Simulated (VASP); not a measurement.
# CdS (F-43m) in VASP: notebook

CdS is run at these levels: PBEsol; tasks: single point.

Program: VASP 6.6.1. These are calculated values, not measurements. Logs are shortened: lines on timing, memory, paths and dates and some standing lists are left out, and cuts for length are marked.

## 1. The cell of the first run

Symmetry: F-43m, No. 216, cubic system. Conventional cell: a = 5.824 Å, b = 5.824 Å, c = 5.824 Å, α = 90.00°, β = 90.00°, γ = 90.00°. Cd (site symmetry -43m) has 4 S at 2.52 Å within 3.3 Å. Within 3.3 Å of S (site symmetry -43m) lie 4 Cd at 2.52 Å.

## 2. Single point, PBEsol

The input, INCAR:

```
ALGO = Normal ; EDIFF = 1E-6
ENCUT = 520 ; GGA = PS
ISIF = 2 ; ISMEAR = 0
LASPH = True ; LCHARG = False
LREAL = False ; LWAVE = False
NBANDS = 16 ; NELM = 100
PREC = Accurate ; SIGMA = 0.02
```

The input, KPOINTS:

```
k-points
0
Gamma
  8 8 8
```

The input, POSCAR:

```
CdS
1.0
    0.0000000000      2.9122488969      2.9122488969
    2.9122488969      0.0000000000      2.9122488969
    2.9122488969      2.9122488969      0.0000000000
Cd S
1 1
Direct
    0.0000000000      0.0000000000      0.0000000000
    0.2500000000      0.2500000000      0.2500000000
```

Potentials or basis: VASP PAW PBE potentials, release 64 (Cd, S).

On the command line:

```bash
$ cat potpaw_PBE.64/Cd/POTCAR potpaw_PBE.64/S/POTCAR > POTCAR
$ mpirun -np 1 vasp_std > vasp.out
```

OUTCAR:

```text
EDIFF = 1E-6
   ENCUT = 520
   GGA = PS
   ISIF = 2
   ISMEAR = 0
   LASPH = True
   LREAL = False
   NELM = 100
   PREC = Accurate

 ion  position               nearest neighbor table
   1  0.000  0.000  0.000-   2 2.52   2 2.52   2 2.52   2 2.52
   2  0.250  0.250  0.250-   1 2.52   1 2.52   1 2.52   1 2.52

  LATTYP: Found a face centered cubic cell.
 ALAT       =     5.8244977938

  Lattice vectors:

 A1 = (   0.0000000000,   2.9122488969,   2.9122488969)
 A2 = (   2.9122488969,   0.0000000000,   2.9122488969)
 A3 = (   2.9122488969,   2.9122488969,   0.0000000000)

Analysis of symmetry for initial positions (statically):
=====================================================================
 Subroutine PRICEL returns:
 Original cell was already a primitive cell.

 Routine SETGRP: Setting up the symmetry group for a
 face centered cubic supercell.

 Subroutine GETGRP returns: Found 24 space group operations
 (whereof 24 operations were pure point group operations)
 out of a pool of 48 trial point group operations.

The static configuration has the point symmetry T_d .

Analysis of symmetry for dynamics (positions and initial velocities):
=====================================================================
 Subroutine PRICEL returns:
 Original cell was already a primitive cell.

 Routine SETGRP: Setting up the symmetry group for a
 face centered cubic supercell.

 Subroutine GETGRP returns: Found 24 space group operations
 (whereof 24 operations were pure point group operations)
 out of a pool of 48 trial point group operations.

The dynamic configuration has the point symmetry T_d .

 Subroutine INISYM returns: Found 24 space group operations
 (whereof 24 operations are pure point group operations),
 and found     1 'primitive' translations

----------------------------------------------------------------------------------------

                                     Primitive cell

  volume of cell :      49.3987

  direct lattice vectors                    reciprocal lattice vectors
     0.000000000  2.912248897  2.912248897    -0.171688622  0.171688622  0.171688622
     2.912248897  0.000000000  2.912248897     0.171688622 -0.171688622  0.171688622
     2.912248897  2.912248897  0.000000000     0.171688622  0.171688622 -0.171688622

  length of vectors
     4.118541887  4.118541887  4.118541887     0.297373416  0.297373416  0.297373416

  position of ions in fractional coordinates (direct lattice)
     0.000000000  0.000000000  0.000000000
[... 71 lines left out ...]
   ICHARG =      2    charge: 1-file 2-atom 10-const
   ISPIN  =      1    spin polarized calculation?
   LNONCOLLINEAR =      F non collinear calculations
   LSORBIT =      F    spin-orbit coupling
   LASPH  =      T    aspherical Exc in radial PAW
   ENCUT  =  520.0 eV  38.22 Ry    6.18 a.u.   7.66  7.66  7.66*2*pi/ulx,y,z
   NELM   =    100;   NELMIN=  2; NELMDL= -5     # of ELM steps
   EDIFF  = 0.1E-05   stopping-criterion for ELM
   LREAL  =      F    real-space projection
[... 7 lines left out ...]
   TEBEG  =    0.0;   TEEND  =   0.0 temperature during run
   PSTRESS=    0.0 pullay stress
   NELECT =      18.0000    total number of electrons
   NUPDOWN=      -1.0000    fix difference up-down
   EMIN   =  10.00;   EMAX   =-10.00  energy-range for DOS
   EFERMI =   0.00;   METHOD = LEGACY
   ISMEAR =     0;   SIGMA  =   0.02  broadening in eV -4-tet -1-fermi 0-gaus
   EFERMI_NEDOS =   21; number of points for ismear=-14 and -15
   IALGO  =     38    algorithm
   IMIX   =      4    mixing-type and parameters
     AMIX     =   0.40;   BMIX     =  1.00
     AMIX_MAG =   1.60;   BMIX_MAG =  1.00
  volume/ion in A,a.u.               =      24.70       166.68
  Fermi-wavevector in a.u.,A,eV,Ry     =   1.169303  2.209663 18.602841  1.367270
  Thomas-Fermi vector in A             =   2.305778
   LORBIT       =      0    0 simple, 1 ext, 2 COOP (PROOUT), +10 PAW based schemes
   GGA     = PS    functional components
   LHFCALC =     F    Hartree Fock is set to
   AEXX    =    0.0000 exact exchange contribution
   IVDW    =     0    specifies the selected vdW correction
   LEPSILON=     F    determine dielectric tensor
   LRPA    =     F    only Hartree local field effects (RPA)
 non-spin polarized calculation
 Gauss-broadening in eV      SIGMA  =   0.02
  energy-cutoff  :      520.00
  volume of cell :       49.40
 maximum number of plane-waves:      1363
   NGX = 15   NGY = 15   NGZ = 15

 number of electron      18.0000004 magnetization

 Free energy of the ion-electron system (eV)
  ---------------------------------------------------
  ext. energy  EPLUGINS =         0.00000000
  ---------------------------------------------------
  free energy    TOTEN  =        -6.81313403 eV

  energy without entropy =       -6.81313403  energy(sigma->0) =       -6.81313403

 E-fermi :   1.4088     XC(G=0):  -9.3988

 val. band max:        1.2498315504   @ k =   0.0000   0.0000   0.0000
 cond. band min:       2.2670045726   @ k =   0.0000   0.0000   0.0000
 fundamental gap:      1.0171730222
 Fermi energy:         1.4087629583

 k-point     1 :       0.0000    0.0000    0.0000
  band No.  band energies     occupation
      1     -11.1621      2.00000
      2      -6.4959      2.00000
      3      -6.4959      2.00000
      4      -6.4959      2.00000
      5      -6.0016      2.00000
      6      -6.0016      2.00000
[... 433 lines left out ...]
      3      -6.2889      2.00000
      4      -6.0301      2.00000
      5      -5.9747      2.00000
      6      -5.4994      2.00000
[... 8 lines left out ...]
     15      13.4477      0.00000
     16      14.3836      0.00000

 [... further k-points ...]

------------------------ aborting loop because EDIFF is reached ----------------------------------------

  FORCE on cell =-STRESS in cart. coord.  units (eV):
  Direction    XX          YY          ZZ          XY          YZ          ZX
  --------------------------------------------------------------------------------------
  -------------------------------------------------------------------------------------
  Total        0.1190561      0.1190561      0.1190561     -0.0000000     -0.0000000     -0.0000000
  in kB        3.8614166      3.8614166      3.8614166     -0.0000000     -0.0000000     -0.0000000
  external PRESSURE =       3.8614166 kB  Pullay stress =       0.0000000 kB

 VOLUME and BASIS-vectors are now :
 -----------------------------------------------------------------------------
  energy-cutoff  :      520.00
  volume of cell :       49.40
      direct lattice vectors                 reciprocal lattice vectors
     0.000000000  2.912248897  2.912248897    -0.171688622  0.171688622  0.171688622
     2.912248897  0.000000000  2.912248897     0.171688622 -0.171688622  0.171688622
     2.912248897  2.912248897  0.000000000     0.171688622  0.171688622 -0.171688622

 POSITION                                       TOTAL-FORCE (eV/Angst)
 -----------------------------------------------------------------------------------
      0.00000      0.00000      0.00000         0.000000      0.000000      0.000000
      1.45612      1.45612      1.45612        -0.000000     -0.000000     -0.000000
 -----------------------------------------------------------------------------------
    total drift:                               -0.000000     -0.000000     -0.000000

  FREE ENERGIE OF THE ION-ELECTRON SYSTEM (eV)
  ---------------------------------------------------
  free  energy   TOTEN  =        -6.8131340297 eV

  energy  without entropy=       -6.8131340297  energy(sigma->0) =       -6.81313403
```

OSZICAR:

```text
N       E                     dE             d eps       ncg     rms          rms(c)
DAV:   1     0.106326703536E+03    0.10633E+03   -0.90227E+03   952   0.102E+03
DAV:   2    -0.329060516458E+01   -0.10962E+03   -0.10378E+03  1152   0.254E+02
DAV:   3    -0.728807721717E+01   -0.39975E+01   -0.39916E+01  1168   0.500E+01
DAV:   4    -0.731202050081E+01   -0.23943E-01   -0.23942E-01  1192   0.381E+00
DAV:   5    -0.731234887410E+01   -0.32837E-03   -0.32837E-03  1120   0.416E-01    0.787E+00
DAV:   6    -0.683571268866E+01    0.47664E+00   -0.78934E-01  1400   0.122E+01    0.633E+00
DAV:   7    -0.681566491105E+01    0.20048E-01   -0.16474E-01  1160   0.288E+00    0.301E+00
DAV:   8    -0.681330126589E+01    0.23636E-02   -0.16988E-02  1096   0.164E+00    0.254E-01
DAV:   9    -0.681306004439E+01    0.24122E-03   -0.20477E-03  1096   0.687E-01    0.521E-02
DAV:  10    -0.681309478523E+01   -0.34741E-04   -0.19769E-04  1168   0.166E-01    0.580E-02
DAV:  11    -0.681313672686E+01   -0.41942E-04   -0.68334E-05  1088   0.750E-02    0.200E-02
DAV:  12    -0.681313345620E+01    0.32707E-05   -0.13671E-05  1184   0.451E-02    0.815E-03
DAV:  13    -0.681313402971E+01   -0.57351E-06   -0.23153E-06  1104   0.893E-03
   1 F= -.68131340E+01 E0= -.68131340E+01  d E =-.248575E-31
```

stdout:

```text
POSCAR found type information on POSCAR CdS
 POSCAR found :  2 types and       2 ions
 scaLAPACK will be used
 -----------------------------------------------------------------------------
|                                                                             |
|                                                                             |
|     You enforced a specific xc type in the INCAR file but a different       |
|     I HOPE YOU KNOW WHAT YOU ARE DOING!                                     |
|                                                                             |
 -----------------------------------------------------------------------------

 LDA part: xc-table for (Slater+PW92), standard interpolation
 POSCAR, INCAR and KPOINTS ok, starting setup
 FFT: planning ... GRIDC
 FFT: planning ... GRID_SOFT
 FFT: planning ... GRID
 WAVECAR not read
 entering main loop
```

It took 19 s on 1 thread of Intel Xeon Platinum 8259CL at 2.50GHz (Skylake/Cascade Lake), shared host; peak memory 0.18 GiB.

Results:

| Item | Value |
| --- | --- |
| Free energy | -6.8131 eV |
| Pressure | 0.4 GPa |
| Band gap on the k mesh | 1.02 eV |

Caveat: the PAW data sets were made with another functional, which shifts forces and pressure a little.

## 3. Single point, PBEsol

This run uses another cell than the first one, of 25.89 Å³/atom.

The input, INCAR:

```
SYSTEM = CdS
ALGO = Normal
EDIFF = 1E-6
ENCUT = 520
GGA = PS
ISIF = 2
ISMEAR = 0
LASPH = .TRUE.
LCHARG = .FALSE.
LREAL = .FALSE.
LWAVE = .FALSE.
NBANDS = 16
NELM = 80
PREC = Accurate
SIGMA = 0.02
```

The input, KPOINTS:

```
k-points
0
G
  8 8 8
  0 0 0
```

The input, POSCAR:

```
CdS
1.0
    0.0000000000      2.9582000000      2.9582000000
    2.9582000000      0.0000000000      2.9582000000
    2.9582000000      2.9582000000      0.0000000000
Cd S
1 1
Direct
    0.0000000000      0.0000000000      0.0000000000
    0.2500000000      0.2500000000      0.2500000000
```

Potentials or basis: VASP PAW PBE potentials, release 64 (Cd, S).

On the command line:

```bash
$ cat potpaw_PBE.64/Cd/POTCAR potpaw_PBE.64/S/POTCAR > POTCAR
$ mpirun -np 1 vasp_std > vasp.out
```

Run time: 18 s. Hardware: 1 thread of Intel Xeon Platinum 8259CL at 2.50GHz (Skylake/Cascade Lake), shared host; peak memory 0.18 GiB.

It converged, with:

```yaml
Free_energy: -6.7988 eV
Pressure: -2.3 GPa
Band_gap_on_the_k_mesh: 0.92 eV
```

Levels at points of the mesh, in eV from the valence-band top:
| k point | band 5 | band 6 | band 7 | band 8 | band 9 | band 10 | band 11 | band 12 | band 13 | band 14 |
| --- | --- | --- | --- | --- | --- | --- | --- | --- | --- | --- |
| (0.00, 0.00, 0.00) | -7.15 | -7.15 | 0.00 | 0.00 | 0.00 | 0.92 | 6.45 | 6.45 | 6.45 | 10.98 |
| (0.50, 0.00, 0.00) | -7.11 | -6.80 | -4.23 | -0.70 | -0.70 | 2.83 | 6.91 | 6.91 | 7.20 | 10.75 |
| (0.50, 0.50, 0.00) | -7.07 | -6.74 | -3.83 | -1.77 | -1.77 | 3.46 | 4.20 | 8.90 | 10.42 | 10.42 |

Caveat: the PAW data sets were made with another functional, which shifts forces and pressure a little.
